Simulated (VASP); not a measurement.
TeAs under changes of volume

One of the cells (26.659 Å³/atom); the others are scaled copies at fixed shape and fractional positions:

```xyz
2
Lattice="0.0000 2.9873 2.9873 2.9873 0.0000 2.9873 2.9873 2.9873 0.0000" Properties=species:S:1:pos:R:3 pbc="T T T"
Te    2.9873    2.9873    2.9873
As    0.0000    0.0000    0.0000
```

The cell comes from a database or a generator and needn't be the stable form of this composition.

```yaml
Program: VASP 6.6.1
Functional: PBEsol
Potentials_or_basis: VASP PAW PBE potentials, release 64 (Te, As)
Cutoff: 520 eV
k_mesh: 8 × 8 × 8
Occupations: fermi-dirac, width 0.05 eV
Spin: no spin polarisation
```

| volume (Å³/atom) | energy over the lowest point (meV/atom) | pressure (GPa) |
| --- | --- | --- |
| 24.568 | 2.65 | 1.6 |
| 25.091 | 0.00 | 0.0 |
| 25.614 | 2.26 | -1.4 |
| 26.659 | 19.52 | -3.8 |
| 27.182 | 33.64 | -4.8 |
| 27.705 | ? | ? |

Problem. What does the run at 27.705 Å³/atom give?

Solution. Energy over the lowest point 50.90 meV/atom; pressure -5.7 GPa.

Worked out: A Birch-Murnaghan fit of order 3 (a polynomial in V^(-2/3)) to the other rows has its minimum at 25.10 Å³/atom with B0 = V·E''(V) = 72 GPa and B' = 4.4. It gives 50.92 meV/atom at 27.705 Å³/atom, against the run's 50.90, and -dE/dV = -5.7 GPa, against -5.7.

Energies are extrapolated to zero smearing.

Caveats: the PAW data sets were made with another functional, which shifts forces and pressure a little.

Timing: 6 timed runs behind this (PBEsol equation of state; inputs of 2 atoms) took 8.5 to 10 s of wall time each (median 8.8 s), on one MPI rank of Intel Xeon Platinum 8488C (Sapphire Rapids). Launch command: `mpirun -np 1 vasp_std > vasp.out`. The hosts were shared, so the times are rough.
